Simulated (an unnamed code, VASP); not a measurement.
# NiHO2 (NiHO2 monolayer): VASP beside the unnamed code

One calculation is typed for both programs; each brings its own data sets. How far apart do they land? The cell is taken from a series of runs on this material, whose earlier steps may have relaxed, scaled, displaced or heated it; both programs get it as it stands.

Calculated with the unnamed code; plane waves, with VASP 6.6.1 beside it; PBEsol, DFT+U.

**1. Starting point**

The cell holds 4 atoms: 1 Ni, 2 O and 1 H. Cell: a = 2.979 Å, b = 2.979 Å, c = 17.990 Å, α = 90.0°, β = 90.0°, γ = 120.0°. It derives from NiHO2. One layer cut from the bulk crystal, unrelaxed. Vacuum lies along c.

**2. The unnamed code: single point, PBEsol, DFT+U, pair 1**

The unnamed code runs on its default PAW (the set named soft_2) files.

A single point takes one fixed geometry, so differences don't come from the geometry; what else differs is listed under the comparison.

Contents of input.yaml:

```yaml
crystal:
  lattice:
    - [2.978559138, 2.89e-07, 0.0]
    - [-1.489279819, 2.579507736, 0.0]
    - [0.0, 0.0, 17.990392]
  atoms:
    - { symbol: Ni, position: [0.666667, 0.333333, 0.472014], spin: 2.0 }
    - { symbol: O, position: [3.33e-07, 0.999999667, 0.416889] }
    - { symbol: O, position: [0.333333667, 0.666666333, 0.528454] }
    - { symbol: H, position: [0.333333667, 0.666666333, 0.583111] }
magnetization:
  spin_polarized: true
kpoints:
  mp_grid: { grid: [10, 10, 1] }
hamiltonian:
  xc: pbesol
  hubbard:
    sites: [{ species: Ni, l: d, u_eff: 4.8 }]
    projectors: ortho-atomic
scf:
  occupations: { method: fermi_dirac, width: 0.05 }
output:
  eigenvalues: true
```

Run with:

```bash
$ dft run input.yaml --threads 4 --pin off --max-ram 8192MiB --backend cpu --events-out ev --progress --plain --runs-dir out
```

Numbers of over 12 decimals in the logs are rounded to 6 here.

Log:

```text
Engine: dft, aarch64-unknown-linux-gnu
Pseudopotentials: kind: paw
Pseudopotential: Ni, paw, valence charge 18, recommended cutoff 420 eV (normal), Ni.paw
Pseudopotential: O, paw, valence charge 6, recommended cutoff 420 eV (normal), O.paw
Pseudopotential: H, paw, valence charge 1, recommended cutoff 420 eV (normal), H.paw
Functional definition: PBEsol
  exchange = pbesol_x
  correlation = pbesol_c
Crystal: 4 atoms, lattice volume = 138.224 Å³
Basis set: ecut = 420 eV, 2629 PW (Γ)
Bands: 21, of which v1, the nominal top of the filled ones, is band 16 counted from 1 (15 counted from 0)
Symmetry: 6 space group operations
Space group: P3m1 (ITA 156), of the structure as read, at distance tolerance 5.2e-5 Å
Magnetic group: BNS 156.49 (UNI 1279), of the structure as read, at distance tolerance 5.2e-5 Å
k-points: 14 of 100 (time reversal used)
Non-local potential: Ni, projectors of the file, l = 0: 3, l = 1: 2, l = 2: 3, l = 3: 1
Non-local potential: O, projectors of the file, l = 0: 2, l = 1: 2, l = 2: 1
Non-local potential: H, projectors of the file, l = 0: 2, l = 1: 1
PAW form: soft (Blöchl's): semilocal exchange-correlation on the pseudo side does not see the compensation charge
PAW frozen core: Ni, regenerated for the run's functional, and the local potential with it (the file was generated under x = pbe(κ = 0.804, μ = 0.219515), c = pbe(β = 0.066725))
PAW frozen core: O, regenerated for the run's functional, and the local potential with it (the file was generated under x = pbe(κ = 0.804, μ = 0.219515), c = pbe(β = 0.066725))
PAW one-centre angular grid: Ni, 590 points (default); XC on 64 Gauss nodes
PAW one-centre angular grid: O, 110 points (default); XC on 64 Gauss nodes
PAW one-centre angular grid: H, 110 points (default); XC on 64 Gauss nodes
Initial density: superposition of atomic densities (neutral atoms: chi_scale 0, normalization atom)
Starting moments: Σ|m| = 2 μB on 1 of 4 sites
Initial wavefunctions: pseudopotential atomic-orbital guess
Functional: x = pbesol(κ = 0.804, μ = 0.123457), c = pbesol(β = 0.046)
SCF iter   1: F=—  HF=-6938.095902 eV  |F-HF|=—  |Δ(HF+E_count)|=         —  Δρ=5.64e-2 (↑4.90e-2 ↓5.64e-2)  dr2=1.14e1  dr2_m=1.36e0  M=2.966 μB ∫|m|=2.972 μB  β_m=1.00  ethr=3.10e-3  ⟨swp⟩=7.0  Hψ=3235  notcnv=0
preconditioner: auto → none  [metal: Δε(μ)=0.055 eV  Ē_g=13.953 eV  σ=0.050 eV  W_gap=0.27  n_scr=12 (ndim 8)  ℏωp=15.1 eV  f_vac=0.697  D(μ)=5.02/eV (n_scr^D=44)  sad-step TF]
SCF iter   2: F=—  HF=-6937.444684 eV  |F-HF|=—  |Δ(HF+E_count)|=   6.51e-1  Δρ=9.46e-2 (↑3.37e-2 ↓9.46e-2)  dr2=7.60e0  dr2_m=4.23e0  M=1.271 μB ∫|m|=1.361 μB  β_m=0.30  ethr=3.10e-3  ⟨swp⟩=3.2  Hψ=1497  notcnv=0  defer=18
SCF iter   3: F=—  HF=-6937.031540 eV  |F-HF|=—  |Δ(HF+E_count)|=   4.13e-1  Δρ=3.40e-2 (↑3.40e-2 ↓2.63e-2)  dr2=8.39e-1  dr2_m=8.32e-1  M=1.527 μB ∫|m|=1.656 μB  β_m=0.30  ethr=3.10e-3  ⟨swp⟩=3.2  Hψ=1455  notcnv=0  defer=25
SCF iter   4: F=—  HF=-6937.313998 eV  |F-HF|=—  |Δ(HF+E_count)|=   2.82e-1  Δρ=2.79e-2 (↑2.79e-2 ↓2.78e-2)  dr2=1.65e-1  dr2_m=8.58e-1  M=1.216 μB ∫|m|=1.504 μB  β_m=0.30  ethr=2.71e-3  ⟨swp⟩=2.6  Hψ=977  notcnv=0  defer=25
SCF iter   5: F=—  HF=-6937.567184 eV  |F-HF|=—  |Δ(HF+E_count)|=   2.53e-1  Δρ=2.50e-2 (↑2.23e-2 ↓2.50e-2)  dr2=1.21e-1  dr2_m=6.37e-1  M=1.016 μB ∫|m|=1.428 μB  β_m=0.30  ethr=5.32e-4  ⟨swp⟩=3.1  Hψ=935  notcnv=0  defer=25
SCF iter   6: F=—  HF=-6937.721925 eV  |F-HF|=—  |Δ(HF+E_count)|=   1.55e-1  Δρ=1.69e-2 (↑1.52e-2 ↓1.69e-2)  dr2=1.28e-2  dr2_m=3.20e-1  M=1.001 μB ∫|m|=1.482 μB  β_m=1.00  ethr=3.89e-4  ⟨swp⟩=3.3  Hψ=969  notcnv=0  defer=24
SCF iter   7: F=—  HF=-6937.821532 eV  |F-HF|=—  |Δ(HF+E_count)|=   9.96e-2  Δρ=3.78e-3 (↑1.77e-3 ↓3.78e-3)  dr2=7.03e-3  dr2_m=8.00e-3  M=1.000 μB ∫|m|=1.561 μB  β_m=1.00  ethr=4.13e-5  ⟨swp⟩=2.3  Hψ=1176  notcnv=0  defer=25
SCF iter   8: F=—  HF=-6937.875864 eV  |F-HF|=—  |Δ(HF+E_count)|=   5.43e-2  Δρ=1.27e-3 (↑1.02e-3 ↓1.27e-3)  dr2=1.44e-3  dr2_m=1.48e-3  M=1.000 μB ∫|m|=1.596 μB  β_m=1.00  ethr=2.27e-5  ⟨swp⟩=2.6  Hψ=1120  notcnv=0  defer=24
SCF iter   9: F=—  HF=-6937.904978 eV  |F-HF|=—  |Δ(HF+E_count)|=   2.91e-2  Δρ=1.74e-3 (↑5.36e-4 ↓1.74e-3)  dr2=3.59e-3  dr2_m=1.13e-3  M=1.000 μB ∫|m|=1.630 μB  β_m=0.30  ethr=4.65e-6  ⟨swp⟩=2.0  Hψ=1142  notcnv=0  defer=24
Mixer restart at iter 9: flushing history
spin-set hold released at iteration 9 (site moments contracting): the magnetisation degrees of freedom join the quasi-Newton model from the next iteration; the mixer history was flushed
SCF iter  10: F=—  HF=-6937.921763 eV  |F-HF|=—  |Δ(HF+E_count)|=   1.68e-2  Δρ=1.65e-3 (↑1.65e-3 ↓8.30e-4)  dr2=1.43e-3  dr2_m=1.71e-3  M=1.000 μB ∫|m|=1.649 μB  β_m=0.53  ethr=4.65e-6  ⟨swp⟩=2.1  Hψ=1041  notcnv=0  defer=24
SCF iter  11: F=—  HF=-6937.946637 eV  |F-HF|=—  |Δ(HF+E_count)|=   2.49e-2  Δρ=4.99e-3 (↑2.38e-3 ↓4.99e-3)  dr2=7.87e-2  dr2_m=2.54e-3  M=1.000 μB ∫|m|=1.675 μB  β_m=0.15  ethr=4.62e-6  ⟨swp⟩=2.9  Hψ=1186  notcnv=0  defer=24  recentre
SCF iter  12: F=—  HF=-6937.934042 eV  |F-HF|=—  |Δ(HF+E_count)|=   1.26e-2  Δρ=1.50e-3 (↑1.50e-3 ↓1.31e-3)  dr2=1.76e-3  dr2_m=2.26e-3  M=1.000 μB ∫|m|=1.678 μB  β_m=0.31  ethr=4.62e-6  ⟨swp⟩=2.8  Hψ=1332  notcnv=0  defer=24
SCF iter  13: F=—  HF=-6937.945115 eV  |F-HF|=—  |Δ(HF+E_count)|=   1.11e-2  Δρ=1.38e-3 (↑1.30e-3 ↓1.38e-3)  dr2=5.66e-4  dr2_m=2.16e-3  M=1.000 μB ∫|m|=1.733 μB  β_m=0.49  ethr=4.62e-6  ⟨swp⟩=2.5  Hψ=1210  notcnv=0  defer=24
SCF iter  14: F=—  HF=-6937.946721 eV  |F-HF|=—  |Δ(HF+E_count)|=   1.61e-3  Δρ=3.35e-4 (↑3.35e-4 ↓1.47e-4)  dr2=1.53e-4  dr2_m=4.00e-5  M=1.000 μB ∫|m|=1.776 μB  β_m=0.52  ethr=1.82e-6  ⟨swp⟩=2.5  Hψ=1017  notcnv=0  defer=24
SCF iter  15: F=—  HF=-6937.946723 eV  |F-HF|=—  |Δ(HF+E_count)|=   1.82e-6  Δρ=1.18e-4 (↑7.95e-5 ↓1.18e-4)  dr2=3.30e-5  dr2_m=4.37e-6  M=1.000 μB ∫|m|=1.781 μB  β_m=0.50  ethr=4.93e-7  ⟨swp⟩=2.0  Hψ=853  notcnv=0  defer=24
SCF iter  16: F=—  HF=-6937.946721 eV  |F-HF|=—  |Δ(HF+E_count)|=   2.01e-6  Δρ=7.39e-5 (↑4.27e-5 ↓7.39e-5)  dr2=4.65e-6  dr2_m=2.73e-6  M=1.000 μB ∫|m|=1.780 μB  β_m=0.75  ethr=1.06e-7  ⟨swp⟩=2.0  Hψ=804  notcnv=0  defer=24
SCF iter  17: F=—  HF=-6937.946727 eV  |F-HF|=—  |Δ(HF+E_count)|=   6.25e-6  Δρ=3.29e-5 (↑2.01e-5 ↓3.29e-5)  dr2=1.93e-6  dr2_m=4.36e-7  M=1.000 μB ∫|m|=1.780 μB  β_m=0.88  ethr=1.50e-8  ⟨swp⟩=2.2  Hψ=962  notcnv=0  defer=24
SCF iter  18: F=—  HF=-6937.946729 eV  |F-HF|=—  |Δ(HF+E_count)|=   1.42e-6  Δρ=1.51e-5 (↑1.51e-5 ↓1.39e-5)  dr2=6.93e-7  dr2_m=5.46e-8  M=1.000 μB ∫|m|=1.780 μB  β_m=0.72  ethr=6.22e-9  ⟨swp⟩=2.0  Hψ=866  notcnv=0  defer=24
SCF iter  19: F=-6937.946729 eV  HF=-6937.946729 eV  |F-HF|=1.39e-8  |Δ(HF+E_count)|=   1.84e-7  Δρ=3.39e-6 (↑3.39e-6 ↓2.24e-6)  dr2=2.19e-8  dr2_m=4.95e-9  M=1.000 μB ∫|m|=1.780 μB  ethr=3.23e-10  ⟨swp⟩=7.9  Hψ=2973  notcnv=0
SCF 1 converged in 19 iterations: F = -6937.946729 eV  dr2 = 2.19e-8
  greatest PAW one-centre occupation: 1.001 electrons in one spin orbital (limit 2), on the Ni atom at site 0 (counted from 0), in its partial waves of l = 1
SCF converged after 19 iterations
Magnetization: 1.0000 μB (16.0000 up, 15.0000 down)
Absolute magnetization: 1.7787 μB (∫|ρ↑−ρ↓|, with the PAW one-centre terms)
Spin contamination: 0.3242 ħ² per cell (⟨S²⟩ above its minimum at these occupations)
Per-site moments (μB) at R_I (Å): [(1.273272, 0.818870), (-0.340073, 0.818870), (0.020110, 0.405612), (0.0035039, 0.405612)]
Free energy (F): -6937.946729 eV
Harris-Foulkes:  -6937.946729 eV  (|F-HF|=1.39e-8)
Internal energy: -6937.932106 eV  (E = F + TS)
E sigma→0 (E₀):  -6937.939417 eV
Entropy (-TS):   -0.014623 eV (-3.656 meV/atom)
Fermi energy:    -2.016133 eV
--- Per-component energies (eV) ---
  E_band       = -800.394506
  E_kinetic    = 634.555180
  E_local      = -28927.860967  (includes V_loc(G=0)·N_el)
  E_nonlocal   = 735.948587
  E_hartree    = 13832.319785
  E_xc         = -234.849368
  E_vxc        = -302.225240  (∫ρ·V_xc dr)
  E_hubbard    = 1.424606  (on-site DFT+U / exact-exchange correction)
  E_vhub       = -17.095172  (the Hubbard potential's part of the band-sum identity)
  E_paw        = -1896.693688  (= ΣΔE_a)
  E_vpaw       = -588.359713  (= ΣTr[D̂ρ^β])
  E_aug_tail   = 0.004209  (compensation charges beyond the density's cutoff)
  E_ewald      = 8916.951686
  E_core_change = 0.267865  (= ΣΔE_core)
  E_smearing   = -0.014623  (= −TS)
  E_closure    = 0.000000  (closes the sum)
  Σ components = -6937.946729   (vs F -6937.946729, Δ=0.00e0)
--- Band table (eV; the first three rows and the last of 28) ---
  k-point 0 ↑: bands = [... 12 lower, -3.9290, -3.9290, -3.1350, -1.2599, -1.2599, -0.4563, 2.3180, 3.7252, ... 1 higher]
  k-point 1 ↑: bands = [... 12 lower, -4.2506, -3.9323, -3.0065, -1.5995, -1.3231, -0.2094, 2.5663, 3.9901, ... 1 higher]
  k-point 2 ↑: bands = [... 12 lower, -4.6405, -4.0200, -3.0179, -2.2367, -1.4494, 0.4407, 3.2636, 4.7265, ... 1 higher]
  k-point 13 ↓: bands = [... 12 lower, -4.8126, -4.1845, -3.3755, 0.3895, 0.4783, 4.5779, 6.4797, 7.3563, ... 1 higher]
Occupation matrices written to <dir>
```

It took 4.7 s on 4 threads of Arm Neoverse V1, shared host; peak memory 0.38 GiB.

In the SCF lines HF is the Harris–Foulkes energy and dr2 the Hartree energy of the density residual, in eV; the loop may stop once dr2 is under the threshold and the program's other checks hold. Hψ counts applications of the Hamiltonian.

(Part 1 of 3 ends here.)

[Lines on the potential files, build, host, timing and source positions are cut from VASP's logs without a mark.]

[Logs are printed without paths, hosts, clocks, repeated set-up lines and the standing remarks that a program may print on its own settings, such as how far it seeks lower states.]

[Hosts, paths, dates, database ids (printed as entryN), source tags and the programs' standing remarks are cut or masked in the printed files.]

[VASP runs that did not converge can be left out without a line of their own.]
